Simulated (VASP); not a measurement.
BaC2 under changes of volume

One of the cells (24.000 Å³/atom); the others are scaled copies at fixed shape and fractional positions:

```
CELL_PARAMETERS angstrom
-2.21811 2.21811 3.65856
2.21811 -2.21811 3.65856
2.21811 2.21811 -3.65856
ATOMIC_POSITIONS crystal
Ba 0.00000 0.00000 0.00000
C 0.41299 0.41299 0.00000
C 0.58701 0.58701 0.00000
```

The cell comes from a database or a generator and needn't be the stable form of this composition.

```yaml
Program: VASP 6.6.1
Functional: PBE
Potentials_or_basis: VASP PAW PBE potentials, release 64 (Ba_sv, C)
Cutoff: 520 eV
k_mesh: 9 × 9 × 9
Occupations: fermi-dirac, width 0.05 eV
Spin: no spin polarisation
```

| volume (Å³/atom) | energy over the lowest point (meV/atom) | pressure (GPa) | gap on the mesh (eV) | largest force (eV/Å) |
| --- | --- | --- | --- | --- |
| 22.118 | 17.71 | 4.6 | 1.51 | 1.819 |
| 22.589 | 6.64 | 2.9 | 1.56 | 1.167 |
| 23.059 | ? | ? | ? | ? |
| 24.000 | 0.00 | -1.2 | 1.70 | 0.559 |
| 24.471 | 5.28 | -2.4 | 1.74 | 1.066 |
| 24.942 | 13.72 | -3.4 | 1.78 | 1.542 |

**Question.** What does the run at 23.059 Å³/atom give?

**Answer.** Energy over the lowest point 0.29 meV/atom; pressure 1.4 GPa; gap on the mesh 1.61 eV; largest force 0.555 eV/Å.

Worked out: A Birch-Murnaghan fit of order 3 (a polynomial in V^(-2/3)) to the other rows has its minimum at 23.54 Å³/atom with B0 = V·E''(V) = 66 GPa and B' = 4.0 at fixed shape and positions, which overstates the stiffness. It gives 0.30 meV/atom at 23.059 Å³/atom, against the run's 0.29, and -dE/dV = 1.4 GPa, against 1.4. A straight line through the other rows of the gap, of slope 2.26 eV per unit of ln V, gives 1.61 eV, against the run's 1.61.

Energies are extrapolated to zero smearing.

Run times: 6 timed runs behind this (PBE equation of state; inputs of 3 atoms) took 47 to 50 s of wall time each (median 48 s), on one MPI rank of Intel Xeon Platinum 8488C (Sapphire Rapids). Launch command: `mpirun -np 1 vasp_std > vasp.out`. The hosts were shared, so the times are rough.
